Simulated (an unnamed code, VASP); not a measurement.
# B2O3 (glassy B2O3): VASP beside the unnamed code

Aim: how closely do two programs agree when they are given the same cell, functional and k mesh? The cell is taken from a series of runs on this material, whose earlier steps may have relaxed, scaled, displaced or heated it; both programs get it as it stands.

Method: plane waves, with VASP 6.6.1 beside it; LDA, in the unnamed code.

**1. The starting structure**

The cell holds 150 atoms: 60 B and 90 O. Cell: a = 12.017 Å, b = 12.017 Å, c = 12.017 Å, α = 90.0°, β = 90.0°, γ = 90.0°. As first built, before any earlier steps moved the atoms or strained the cell (in the runner's words): 150 atoms (60 B, 90 O) placed at random at 1.93 g/cm^3, melted at 3000 K for 20 ps at fixed volume with the Buckingham and Coulomb pair potential of Guillot and Sator (Geochim. Cosmochim. Acta 71, 1249 (2007)) with the boron terms of Wang et al. (J. Non-Cryst. Solids 498, 294 (2018)). Quenched from 3000 K to 300 K at 100 K/ps and fixed volume, held 10 ps at zero pressure.

**2. The unnamed code: single point, LDA**

The unnamed code runs on its default PAW (the set named soft_2) files.

With cell and atoms fixed, the geometry can't cause a difference; cores, projectors, grids and the points listed under the comparison can.

Input file input.yaml:

```yaml
crystal:
  lattice:
    - [12.01747, 0.0, 0.0]
    - [0.0, 12.01747, 0.0]
    - [0.0, 0.0, 12.01747]
  atoms:
    - { symbol: B, position: [0.3734, 0.32317, 0.60184] }
    - { symbol: B, position: [0.33736, 0.66179, 0.98885] }
    - { symbol: B, position: [0.49897, 0.92791, 0.58015] }
    - { symbol: B, position: [0.45857, 0.99085, 0.08161] }
    - { symbol: B, position: [0.29196, 0.66668, 0.58087] }
    - { symbol: B, position: [0.28414, 0.87929, 0.98097] }
    - { symbol: B, position: [0.92846, 0.53191, 0.91441] }
    - { symbol: B, position: [0.94322, 0.57005, 0.48006] }
    - { symbol: B, position: [0.23122, 0.63507, 0.33129] }
    - { symbol: B, position: [0.92256, 0.03986, 0.18596] }
    - { symbol: B, position: [0.00094, 0.9232, 0.69812] }
    - { symbol: B, position: [0.93181, 0.11639, 0.7495] }
    - { symbol: B, position: [0.62748, 0.07566, 0.94869] }
    - { symbol: B, position: [0.71306, 0.42346, 0.35654] }
    - { symbol: B, position: [0.71498, 0.59586, 0.96785] }
    - { symbol: B, position: [0.70507, 0.76404, 0.47291] }
    - { symbol: B, position: [0.04832, 0.51632, 0.1023] }
    - { symbol: B, position: [0.7137, 0.80454, 0.04784] }
    - { symbol: B, position: [0.91027, 0.33105, 0.28525] }
    - { symbol: B, position: [0.79478, 0.43233, 0.55949] }
    - { symbol: B, position: [0.72855, 0.14918, 0.12532] }
    - { symbol: B, position: [0.77801, 0.79207, 0.2562] }
    - { symbol: B, position: [0.16494, 0.14351, 0.075] }
    - { symbol: B, position: [0.44802, 0.32189, 0.93209] }
    - { symbol: B, position: [0.5529, 0.1825, 0.2693] }
    - { symbol: B, position: [0.01743, 0.77919, 0.8987] }
    - { symbol: B, position: [0.75382, 0.23496, 0.64106] }
    - { symbol: B, position: [0.57889, 0.12549, 0.73495] }
    - { symbol: B, position: [0.41227, 0.93652, 0.28239] }
    - { symbol: B, position: [0.34175, 0.25319, 0.2902] }
[... 114 atom lines left out ...]
    - { symbol: O, position: [0.20693, 0.07245, 0.15457] }
    - { symbol: O, position: [0.99251, 0.57943, 0.18095] }
    - { symbol: O, position: [0.12971, 0.22308, 0.47995] }
    - { symbol: O, position: [0.7313, 0.83635, 0.15857] }
    - { symbol: O, position: [0.57214, 0.97618, 0.50562] }
    - { symbol: O, position: [0.29908, 0.18926, 0.3774] }
kpoints:
  mp_grid: { grid: [1, 1, 1] }
hamiltonian:
  xc: lda
scf:
  occupations: { method: fermi_dirac, width: 0.025 }
output:
  forces: true
  stress: true
  populations: true
  dos:
    method: { smearing: { sigma: 0.08 } }
    de: 0.1
    projected: { site_lists: { B: [B], O: [O] } }
  eigenvalues: true
  write_density: true
  write_potential: true
  volumetric_format: npy
```

Run with:

```bash
dft run input.yaml --threads 8 --pin off --max-ram 15872MiB --backend cpu --events-out ev --progress --plain --runs-dir out
```

Numbers of over 12 decimals in the logs are rounded to 6 here.

What it wrote:

```text
Engine: dft, x86_64-unknown-linux-gnu
Pseudopotentials: kind: paw
Pseudopotential: B, paw, valence charge 3, recommended cutoff 420 eV (normal), B.paw
Pseudopotential: O, paw, valence charge 6, recommended cutoff 420 eV (normal), O.paw
Functional definition: SPW92
  exchange = slater_x
  correlation = pw_c
Crystal: 150 atoms, lattice volume = 1735.558 Å³
Basis set: ecut = 420 eV, 33881 PW (Γ)
Bands: 510, of which v1, the nominal top of the filled ones, is band 360 counted from 1 (359 counted from 0)
Symmetry: 1 space group operations
Space group: P1 (ITA 1), of the structure as read, at distance tolerance 1.2e-4 Å
k-points: 1
Non-local potential: B, projectors of the file, l = 0: 2, l = 1: 2, l = 2: 1
Non-local potential: O, projectors of the file, l = 0: 2, l = 1: 2, l = 2: 1
PAW form: soft (Blöchl's): semilocal exchange-correlation on the pseudo side does not see the compensation charge
PAW frozen core: B, regenerated for the run's functional, and the local potential with it (the file was generated under x = pbe(κ = 0.804, μ = 0.219515), c = pbe(β = 0.066725))
PAW frozen core: O, regenerated for the run's functional, and the local potential with it (the file was generated under x = pbe(κ = 0.804, μ = 0.219515), c = pbe(β = 0.066725))
PAW one-centre angular grid: B, 110 points (default); XC on 64 Gauss nodes
PAW one-centre angular grid: O, 110 points (default); XC on 64 Gauss nodes
Initial density: superposition of atomic densities (neutral atoms: chi_scale 0, normalization atom), corrected by the library's trained network
Initial wavefunctions: pseudopotential atomic-orbital guess
Functional: x = slater, c = lda
SCF iter   1: F=—  HF=-59066.057258 eV  |F-HF|=—  |Δ(HF+E_count)|=         —  Δρ=1.45e-2  dr2=3.29e0  ethr=1.77e-3  ⟨swp⟩=6.0  Hψ=2205  notcnv=0  defer=96
preconditioner: auto → Resta (q_TF=auto, 2.356 Å⁻¹)  ε∞=3.2  [insulator: Δε(μ)=4.326 eV  Ē_g=16.203 eV  σ=0.025 eV  W_gap=1.00  n_scr=388 (ndim 8)  ℏωp=23.9 eV  f_vac=0.174  D(μ)=0.00/eV (n_scr^D=0)  ε∞_Penn≈3.2]
SCF iter   2: F=—  HF=-59065.170848 eV  |F-HF|=—  |Δ(HF+E_count)|=   8.86e-1  Δρ=4.23e-3  dr2=1.48e-1  ethr=4.57e-4  ⟨swp⟩=2.0  Hψ=862  notcnv=0  defer=145
SCF iter   3: F=—  HF=-59065.135978 eV  |F-HF|=—  |Δ(HF+E_count)|=   3.49e-2  Δρ=1.93e-3  dr2=5.48e-2  ethr=2.05e-5  ⟨swp⟩=3.0  Hψ=592  notcnv=0  defer=145
SCF iter   4: F=—  HF=-59065.122803 eV  |F-HF|=—  |Δ(HF+E_count)|=   1.32e-2  Δρ=4.89e-4  dr2=3.71e-3  ethr=7.61e-6  ⟨swp⟩=2.0  Hψ=596  notcnv=0  defer=145
SCF iter   5: F=—  HF=-59065.122657 eV  |F-HF|=—  |Δ(HF+E_count)|=   1.46e-4  Δρ=1.95e-4  dr2=6.73e-4  ethr=5.16e-7  ⟨swp⟩=2.0  Hψ=718  notcnv=0  defer=145
SCF iter   6: F=—  HF=-59065.122923 eV  |F-HF|=—  |Δ(HF+E_count)|=   2.66e-4  Δρ=5.28e-5  dr2=6.30e-5  ethr=9.35e-8  ⟨swp⟩=2.0  Hψ=609  notcnv=0  defer=145
SCF iter   7: F=—  HF=-59065.127480 eV  |F-HF|=—  |Δ(HF+E_count)|=   4.56e-3  Δρ=2.82e-5  dr2=1.34e-5  ethr=8.75e-9  ⟨swp⟩=2.0  Hψ=780  notcnv=0  defer=145
SCF iter   8: F=—  HF=-59065.127484 eV  |F-HF|=—  |Δ(HF+E_count)|=   4.26e-6  Δρ=1.04e-5  dr2=2.00e-6  ethr=1.86e-9  ⟨swp⟩=2.0  Hψ=725  notcnv=0  defer=145
SCF iter   9: F=—  HF=-59065.127485 eV  |F-HF|=—  |Δ(HF+E_count)|=   1.25e-6  Δρ=2.89e-6  dr2=1.89e-7  ethr=2.78e-10  ⟨swp⟩=2.0  Hψ=641  notcnv=0  defer=145
SCF iter  10: F=-59065.127485 eV  HF=-59065.127485 eV  |F-HF|=3.02e-8  |Δ(HF+E_count)|=   1.66e-7  Δρ=2.23e-6  dr2=7.40e-8  ethr=1.39e-11  ⟨swp⟩=22.0  Hψ=4515  notcnv=0
SCF 1 converged in 10 iterations: F = -59065.127485 eV  dr2 = 7.40e-8
  greatest PAW one-centre occupation: 0.856 electrons in one spin orbital (limit 2), on the O atom at site 106 (counted from 0), in its partial waves of l = 0
SCF converged after 10 iterations
Free energy (F): -59065.127485 eV
Harris-Foulkes:  -59065.127485 eV  (|F-HF|=3.02e-8)
Internal energy: -59065.127485 eV  (E = F + TS)
E sigma→0 (E₀):  -59065.127485 eV
Fermi energy:    3.518072 eV
--- Per-component energies (eV) ---
  E_band       = -4733.288171
  E_kinetic    = 18499.103357
  E_local      = -51035.834149  (includes V_loc(G=0)·N_el)
  E_nonlocal   = 5227.984046
  E_hartree    = 18309.030713
  E_xc         = -8266.513506
  E_vxc        = -10446.202739  (∫ρ·V_xc dr)
  E_paw        = -17681.305381  (= ΣΔE_a)
  E_vpaw       = -3596.638156  (= ΣTr[D̂ρ^β])
  E_aug_tail   = 0.234712  (compensation charges beyond the density's cutoff)
  E_ewald      = -24129.300269
  E_core_change = 11.472991  (= ΣΔE_core)
  E_smearing   = -0.000000  (= −TS)
  E_closure    = -0.000000  (closes the sum)
  Σ components = -59065.127485   (vs F -59065.127485, Δ=0.00e0)
--- Forces (eV/Å), atoms counted from 1 ---
  atom   1  B     -1.76084000     1.26713550     0.42131452
  atom   2  B      0.76832720     0.77065231     1.62720978
  atom   3  B      0.50970650    -0.16688394    -0.29904182
  atom   4  B     -0.58185061    -1.12216373     0.11091182
[...]
atom 150  O     -0.25958133    -0.20561566     0.35357539
  max |Σ_I F_I| component: 1.77e-4 eV/Å
--- Stress (GPa, compression-positive) ---
      -18.571935       1.315267      -1.088209
        1.315267     -16.085424      -0.046610
       -1.088209      -0.046610     -14.265027
  P = ⅓ Tr σ = -16.3075 GPa (-163.075 kbar)
--- Band table (eV) ---
  k-point 0: bands = [... 356 lower, 0.9679, 1.0097, 1.2207, 1.2575, 5.7884, 5.7938, 5.9070, 5.9537, ... 146 higher]
--- Löwdin populations: 150 sites ---
  site symbol       q [e]
     0      B      2.3415
     1      B      2.3588
     2      B      2.3722
     3      B      2.3587
     4      B      2.3405
     5      B      2.3539
     6      B      2.3663
     7      B      2.3413
     8      B      2.3536
     9      B      2.3628
    10      B      2.3621
    11      B      2.3636
    12      B      2.3367
    13      B      2.3487
    14      B      2.3632
    15      B      2.3469
    16      B      2.3507
    17      B      2.3322
    18      B      2.3470
    19      B      2.3393
    20      B      2.3259
    21      B      2.3488
    22      B      2.3647
    23      B      2.3474
[...]
142      O      6.3409
   143      O      6.3826
   144      O      6.3508
   145      O      6.3593
   146      O      6.3603
   147      O      6.3558
   148      O      6.3669
   149      O      6.3807
  spilling = 0.008760 (of n_electrons = 720.000000)
```

Elapsed: 7.9 s, on 8 threads of AMD EPYC 9R45 (Zen 5), shared host; peak memory 2.4 GiB.

**3. VASP: single point, LDA**

The same cell, functional (in two slightly different forms), mesh and smearing now go to VASP, with its own data sets.

Lines of VASP's logs that name or quote its potential files are left out.

Input file INCAR:

```
SYSTEM = B2O3
PREC = Accurate
ENCUT = 600
EDIFF = 1E-06
NELM = 120
ISMEAR = -1
SIGMA = 0.025
LREAL = Auto
ALGO = Normal
GGA = PW92
NBANDS = 465
LORBIT = 11
LWAVE = .FALSE.
LCHARG = .FALSE.
ISIF = 2
LASPH = .TRUE.
GGA_COMPAT = .FALSE.
EFERMI = MIDGAP
```

Input file POSCAR:

```
B2O3
1.0
   12.0174700000      0.0000000000      0.0000000000
    0.0000000000     12.0174700000      0.0000000000
    0.0000000000      0.0000000000     12.0174700000
B O
60 90
Direct
    0.3734000000      0.3231700000      0.6018400000
    0.3373600000      0.6617900000      0.9888500000
    0.4989700000      0.9279100000      0.5801500000
    0.4585700000      0.9908500000      0.0816100000
    0.2919600000      0.6666800000      0.5808700000
    0.2841400000      0.8792900000      0.9809700000
    0.9284600000      0.5319100000      0.9144100000
    0.9432200000      0.5700500000      0.4800600000
    0.2312200000      0.6350700000      0.3312900000
    0.9225600000      0.0398600000      0.1859600000
    0.0009400000      0.9232000000      0.6981200000
    0.9318100000      0.1163900000      0.7495000000
    0.6274800000      0.0756600000      0.9486900000
    0.7130600000      0.4234600000      0.3565400000
    0.7149800000      0.5958600000      0.9678500000
    0.7050700000      0.7640400000      0.4729100000
    0.0483200000      0.5163200000      0.1023000000
    0.7137000000      0.8045400000      0.0478400000
    0.9102700000      0.3310500000      0.2852500000
    0.7947800000      0.4323300000      0.5594900000
    0.7285500000      0.1491800000      0.1253200000
    0.7780100000      0.7920700000      0.2562000000
    0.1649400000      0.1435100000      0.0750000000
    0.4480200000      0.3218900000      0.9320900000
    0.5529000000      0.1825000000      0.2693000000
    0.0174300000      0.7791900000      0.8987000000
    0.7538200000      0.2349600000      0.6410600000
    0.5788900000      0.1254900000      0.7349500000
    0.4122700000      0.9365200000      0.2823900000
    0.3417500000      0.2531900000      0.2902000000
[... 114 atom lines left out ...]
    0.2069300000      0.0724500000      0.1545700000
    0.9925100000      0.5794300000      0.1809500000
    0.1297100000      0.2230800000      0.4799500000
    0.7313000000      0.8363500000      0.1585700000
    0.5721400000      0.9761800000      0.5056200000
    0.2990800000      0.1892600000      0.3774000000
```

Input file KPOINTS:

```
Automatic mesh
0
Gamma
1 1 1
0 0 0
```

Potentials, in the order of the species: B and O (LDA family, release 64).

Run with:

```bash
export OMP_NUM_THREADS=3
mpirun -np 1 vasp_gam
```

What it wrote:

```text
[banner, memory and clock lines left out]
running    1 mpi-ranks, on    1 nodes
[...]
Offloading initialized ...    1 GPUs detected
[...]
|                                                                             |
|               ----> ADVICE to this user running VASP <----                  |
|                                                                             |
|     You enforced a specific xc type in the INCAR file but a different       |
|     [... a line on the potential file left out ...]
|     I HOPE YOU KNOW WHAT YOU ARE DOING!                                     |
|                                                                             |

 LDA part: xc-table for (Slater(with rela. corr.)+PW92), standard interpolation
 POSCAR, INCAR and KPOINTS ok, starting setup
[...]
entering main loop
       N       E                     dE             d eps       ncg     rms          rms(c)
DAV:   1     0.700320049921E+04    0.70032E+04   -0.46699E+05   938   0.171E+03
DAV:   2    -0.779649901872E+03   -0.77829E+04   -0.74897E+04  1155   0.411E+02
DAV:   3    -0.139975354019E+04   -0.62010E+03   -0.61394E+03  1076   0.121E+02
DAV:   4    -0.141238058950E+04   -0.12627E+02   -0.12567E+02  1084   0.183E+01
[...]
DAV:  16    -0.129736108631E+04   -0.14405E-05   -0.99231E-05  1082   0.250E-02    0.155E-02
DAV:  17    -0.129736108200E+04    0.43117E-05   -0.19412E-05  1076   0.109E-02    0.708E-03
DAV:  18    -0.129736108109E+04    0.91627E-06   -0.47288E-06  1020   0.532E-03
   1 F= -.12973611E+04 E0= -.12973611E+04  d E =0.000000E+00
```

From OUTCAR (step 3):

```text
  FREE ENERGIE OF THE ION-ELECTRON SYSTEM (eV)
  ---------------------------------------------------
  free  energy   TOTEN  =     -1297.3610810861 eV

  energy  without entropy=    -1297.3610810861  energy(sigma->0) =    -1297.36108109
```

The run ends at a pressure of -16.49 GPa, with forces up to 4.0 eV/Å.

**4. Side by side**

Known differences besides the potentials themselves: the two LDA forms differ slightly; the cutoff is 420 eV in the unnamed code and 600 eV in VASP (PREC = Accurate, projectors in real space); VASP's log shows a relativistic correction to its local exchange, the unnamed code's none. Total energies have different zeros and are not compared.

Compared:

```
              quantity  unnamed   VASP  difference
        pressure (GPa)  -16.31  -16.49       +0.18
gap on the k mesh (eV)   4.531   4.517      +0.014
```

Forces on 8 of the 150 atoms, those with the largest forces and the largest differences (eV/Å; atoms numbered as in POSCAR):

| atom | unnamed code x, y, z | VASP x, y, z |
| --- | --- | --- |
| B8 | -2.194, 1.403, -0.432 | -2.136, 1.346, -0.423 |
| B9 | 2.700, 0.905, -0.881 | 2.684, 0.881, -0.875 |
| B29 | -2.484, -2.055, -2.573 | -2.443, -2.028, -2.491 |
| B33 | -2.293, -2.212, -0.051 | -2.290, -2.174, -0.019 |
| B34 | -2.511, -0.685, -1.166 | -2.481, -0.672, -1.137 |
| B45 | 2.230, 1.340, -1.085 | 2.208, 1.295, -1.049 |
| B51 | -2.535, 2.090, -0.521 | -2.492, 2.022, -0.512 |
| B57 | -2.884, 0.046, -1.245 | -2.851, 0.049, -1.226 |

The forces differ by 20 meV/Å r.m.s., which is 2.3 % of the r.m.s. force of 0.850 eV/Å (both taken over all components). A gap on the mesh is an upper bound, since the band edges may lie between its points.

**5. Outcome**

```yaml
r_m_s_force_difference_single_point_lda: 2.3 % of the r.m.s. force
```

**Reading.** The r.m.s. force difference is 2.3 % of the r.m.s. force (single point, LDA), within the 3 % picked in this series as the mark of a large difference. How closely two codes agree says nothing of how well the functional describes the real material.

[Lines on the potential files, build, host, timing and source positions are cut from VASP's logs without a mark.]

[Logs are printed without paths, hosts, clocks, repeated set-up lines and the standing remarks that a program may print on its own settings, such as how far it seeks lower states.]

[Hosts, paths, dates, database ids (printed as entryN), source tags and the programs' standing remarks are cut or masked in the printed files.]

[VASP runs that did not converge can be left out without a line of their own.]
